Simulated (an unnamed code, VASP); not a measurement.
# Cross-check of Ni (Nickel) between VASP and the unnamed code, part 2 of 2

One calculation is typed for both programs; each brings its own data sets. How far apart do they land? The cell is taken from a series of runs on this material, whose earlier steps may have relaxed, scaled, displaced or heated it; both programs get it as it stands.

VASP 6.6.1 and the unnamed code.

So far: The structure; the unnamed code: single point, PBE, pair 1; VASP: single point, PBE, pair 1; Differences; the unnamed code: single point, PBE, pair 2.

### 6. VASP: single point, PBE, pair 2

Level of this step: PBE, spin-polarised from a ferromagnetic start (one magnetic atom a cell); plane waves and PAW (Ni) (VASP).

The same cell, functional, mesh and smearing now go to VASP, with its own data sets.

The input, INCAR:

```
SYSTEM = Ni
PREC = Accurate
ENCUT = 520
EDIFF = 1E-06
NELM = 200
ISMEAR = -1
SIGMA = 0.05
LREAL = .FALSE.
ALGO = Normal
GGA = PE
NBANDS = 12
ISPIN = 2
MAGMOM = 0.69
LASPH = .TRUE.
LMAXMIX = 4
LORBIT = 11
LWAVE = .FALSE.
LCHARG = .FALSE.
ISIF = 2
GGA_COMPAT = .FALSE.
KPAR = 2
```

The input, POSCAR:

```
Ni
1.0
    0.0000000000      1.7381221485      1.7381221485
    1.7381221485      0.0000000000      1.7381221485
    1.7381221485      1.7381221485      0.0000000000
Ni
1
Direct
    0.0000000000      0.0000000000      0.0000000000
```

The input, KPOINTS:

```
Automatic mesh
0
Gamma
15 15 15
0 0 0
```

Potentials, in the order of the species: Ni (PBE family, release 64).

Started as:

```sh
$ mpirun -np 2 vasp_std
```

Numbers of over 12 decimals in the logs are rounded to 6 here.

Log:

```text
[... set-up lines as in an earlier step ...]
 entering main loop
       N       E                     dE             d eps       ncg     rms          rms(c)
DAV:   1     0.315533317675E+02    0.31553E+02   -0.45913E+03  5988   0.108E+03
DAV:   2    -0.534292912733E+01   -0.36896E+02   -0.34685E+02  6096   0.175E+02
DAV:   3    -0.648726427777E+01   -0.11443E+01   -0.11271E+01  6624   0.338E+01
DAV:   4    -0.649636600834E+01   -0.91017E-02   -0.90990E-02  6588   0.272E+00
[...]
DAV:  11    -0.546931690065E+01    0.11669E-04   -0.46233E-05  7400   0.670E-02    0.322E-02
DAV:  12    -0.546931817645E+01   -0.12758E-05   -0.16896E-06  4540   0.130E-02    0.800E-03
DAV:  13    -0.546931816126E+01    0.15187E-07   -0.47038E-07  3472   0.812E-03
   1 F= -.54693182E+01 E0= -.54625935E+01  d E =-.134492E-01  mag=     0.6366
```

Parts of OUTCAR (step 6):

```text
  Total        0.5148464      0.5148464      0.5148464     -0.0000000      0.0000000      0.0000000
  in kB       78.5447967     78.5447967     78.5447967     -0.0000000      0.0000000      0.0000000
  external PRESSURE =      78.5447967 kB  Pullay stress =       0.0000000 kB

 POSITION                                       TOTAL-FORCE (eV/Angst)
 -----------------------------------------------------------------------------------
      0.00000      0.00000      0.00000         0.000000     -0.000000      0.000000
 -----------------------------------------------------------------------------------
    total drift:                                0.000000     -0.000000      0.000000

  FREE ENERGIE OF THE ION-ELECTRON SYSTEM (eV)
  ---------------------------------------------------
  free  energy   TOTEN  =        -5.4693181613 eV

  energy  without entropy=       -5.4558689130  energy(sigma->0) =       -5.46259354

 magnetization (x)
# of ion       s       p       d       tot
------------------------------------------
    1       -0.006  -0.025   0.677   0.645

[... 1 part as in an earlier step ...]

[... 2 further parts left out ...]
[key lines of the parts left out:]
E-fermi :   9.8834
```

The run ends at a pressure of 7.85 GPa.

### 7. Side by side

What differs besides the data sets and the points named for the pairs above, as far as they apply: the data sets hold 18 valence electrons in the unnamed code (on its default PAW (the set named soft_2) files) and 10 in VASP. Total energies have different zeros and are not compared.

Compared:

| quantity | unnamed code | VASP | difference |
| --- | --- | --- | --- |
| total moment (μB) | 0.65 | 0.64 | +0.01 |
| moment on Ni1 (μB) | 0.69 | 0.65 | +0.04 |

### 8. The unnamed code: single point, PBE, pair 3

A single point takes one fixed geometry, so differences don't come from the geometry; what else differs is listed under the comparison. The cell compared in this pair holds 10.72 Å³, against 10.50 Å³ for the pair before.

The cell is taken from a series of runs on this material, whose earlier steps may have relaxed, scaled, displaced or heated it; both programs get it as it stands.

The input, input.yaml:

```yaml
crystal:
  lattice:
    - [0.0, 1.7501095766, 1.7501095766]
    - [1.7501095766, 0.0, 1.7501095766]
    - [1.7501095766, 1.7501095766, 0.0]
  atoms:
    - { symbol: Ni, position: [0.0, 0.0, 0.0], spin: 1.0 }
magnetization:
  spin_polarized: true
kpoints:
  mp_grid: { grid: [15, 15, 15] }
scf:
  occupations: { method: fermi_dirac, width: 0.05 }
hamiltonian:
  xc: pbe
  pseudopotentials: { kind: paw }
output:
  optics:
    e_range: [0, 14]
    de: 0.05
    sigma: 0.1
    drude_damping: 0.05
    nscf_kmesh: { grid: [22, 22, 22] }
    bands: { spectra_wanted_up_to: 14 }
```

Started as:

```sh
$ dft run input.yaml --threads 4 --pin off --max-ram 8192MiB --backend cpu --events-out ev --progress --plain --runs-dir out
```

Log:

```text
[...]
Crystal: 1 atoms, lattice volume = 10.721 Å³
Basis set: ecut = 420 eV, 181 PW (Γ)
Bands: 14, of which v1, the nominal top of the filled ones, is band 9 counted from 1 (8 counted from 0)
Symmetry: 48 space group operations
[...]
k-points: 120 of 3375
[...]
Starting moments: Σ|m| = 1 μB on 1 of 1 site
[...]
k-point 0 ↑: bands = [... 5 lower, 16.0061, 16.0061, 16.0061, 17.2234, 17.2234, 42.1316, 46.2153, 46.2153, ... 1 higher]
  k-point 1 ↑: bands = [... 5 lower, 15.9600, 16.0458, 16.0458, 17.2065, 17.2065, 41.5420, 44.2339, 45.7677, ... 1 higher]
  k-point 2 ↑: bands = [... 5 lower, 15.8411, 16.1434, 16.1434, 17.1770, 17.1770, 38.9132, 43.1625, 45.0236, ... 1 higher]
  k-point 119 ↓: bands = [... 5 lower, 15.7999, 16.1381, 17.7547, 18.9078, 26.0470, 26.2511, 28.9691, 30.4222, ... 1 higher]
[key lines of the parts left out:]
SCF converged after 13 iterations
Magnetization: 0.6542 μB (9.3271 up, 8.6729 down)
Free energy (F): -5839.727445 eV
Fermi energy:    18.525242 eV
```

Run time: 41 s. Hardware: 4 threads of Arm Neoverse N1, shared host; peak memory 1.2 GiB.

### 9. VASP: single point, PBE, pair 3

The same cell, functional, mesh and smearing now go to VASP, with its own data sets.

INCAR is that of step 6.

The input, POSCAR:

```
Ni
1.0
    0.0000000000      1.7501095766      1.7501095766
    1.7501095766      0.0000000000      1.7501095766
    1.7501095766      1.7501095766      0.0000000000
Ni
1
Direct
    0.0000000000      0.0000000000      0.0000000000
```

KPOINTS is that of step 6.

Started as:

```sh
$ mpirun -np 2 vasp_std
```

Log:

```text
[... set-up lines as in an earlier step ...]
 entering main loop
       N       E                     dE             d eps       ncg     rms          rms(c)
DAV:   1     0.309868114636E+02    0.30987E+02   -0.45493E+03  5928   0.108E+03
DAV:   2    -0.533987518125E+01   -0.36327E+02   -0.34177E+02  6140   0.174E+02
DAV:   3    -0.649522212905E+01   -0.11553E+01   -0.11490E+01  6552   0.338E+01
DAV:   4    -0.650477298932E+01   -0.95509E-02   -0.95490E-02  6660   0.278E+00
[...]
DAV:  11    -0.547688235751E+01    0.10885E-04   -0.47375E-05  7392   0.676E-02    0.329E-02
DAV:  12    -0.547688363893E+01   -0.12814E-05   -0.16681E-06  4564   0.128E-02    0.874E-03
DAV:  13    -0.547688360607E+01    0.32866E-07   -0.47188E-07  3468   0.833E-03
   1 F= -.54768836E+01 E0= -.54700265E+01  d E =-.137142E-01  mag=     0.6405
```

From OUTCAR (step 9):

```text
  Total        0.2177383      0.2177383      0.2177383     -0.0000000      0.0000000      0.0000000
  in kB       32.5401647     32.5401647     32.5401647     -0.0000000      0.0000000      0.0000000
  external PRESSURE =      32.5401647 kB  Pullay stress =       0.0000000 kB

 POSITION                                       TOTAL-FORCE (eV/Angst)
 -----------------------------------------------------------------------------------
      0.00000      0.00000      0.00000         0.000000      0.000000     -0.000000
 -----------------------------------------------------------------------------------
    total drift:                                0.000000     -0.000000      0.000000

  FREE ENERGIE OF THE ION-ELECTRON SYSTEM (eV)
  ---------------------------------------------------
  free  energy   TOTEN  =        -5.4768836061 eV

  energy  without entropy=       -5.4631694269  energy(sigma->0) =       -5.47002652

 magnetization (x)
# of ion       s       p       d       tot
------------------------------------------
    1       -0.006  -0.025   0.682   0.651

[... 1 part as in an earlier step ...]

[... 2 further parts left out ...]
[key lines of the parts left out:]
E-fermi :   9.5843
```

The run ends at a pressure of 3.25 GPa.

### 10. Comparison

What differs besides the data sets and the points named for the pairs above, as far as they apply: the data sets hold 18 valence electrons in the unnamed code (on its default PAW (the set named soft_2) files) and 10 in VASP. Total energies have different zeros and are not compared.

Both answers:

| quantity | unnamed code | VASP | difference |
| --- | --- | --- | --- |
| total moment (μB) | 0.65 | 0.64 | +0.01 |
| moment on Ni1 (μB) | 0.69 | 0.65 | +0.04 |

### 11. Summary of results

- difference in total moment (single point, PBE, pair 1): 0.014 μB
- difference in total moment (single point, PBE, pair 2): 0.014 μB
- difference in total moment (single point, PBE, pair 3): 0.014 μB

The difference in total moment is 0.014 μB (single point, PBE, pair 1). The data sets hold unlike numbers of valence electrons (18 in the unnamed code and 10 in VASP), so part of the differences may come from the potentials. 4 further pairs of this series are not shown here. How closely two codes agree says nothing of how well the functional describes the real material.

[Lines on the potential files, build, host, timing and source positions are cut from VASP's logs without a mark.]

[Logs are printed without paths, hosts, clocks, repeated set-up lines and the standing remarks that a program may print on its own settings, such as how far it seeks lower states.]

[Hosts, paths, dates, database ids (printed as entryN), source tags and the programs' standing remarks are cut or masked in the printed files.]

[VASP runs that did not converge can be left out without a line of their own.]
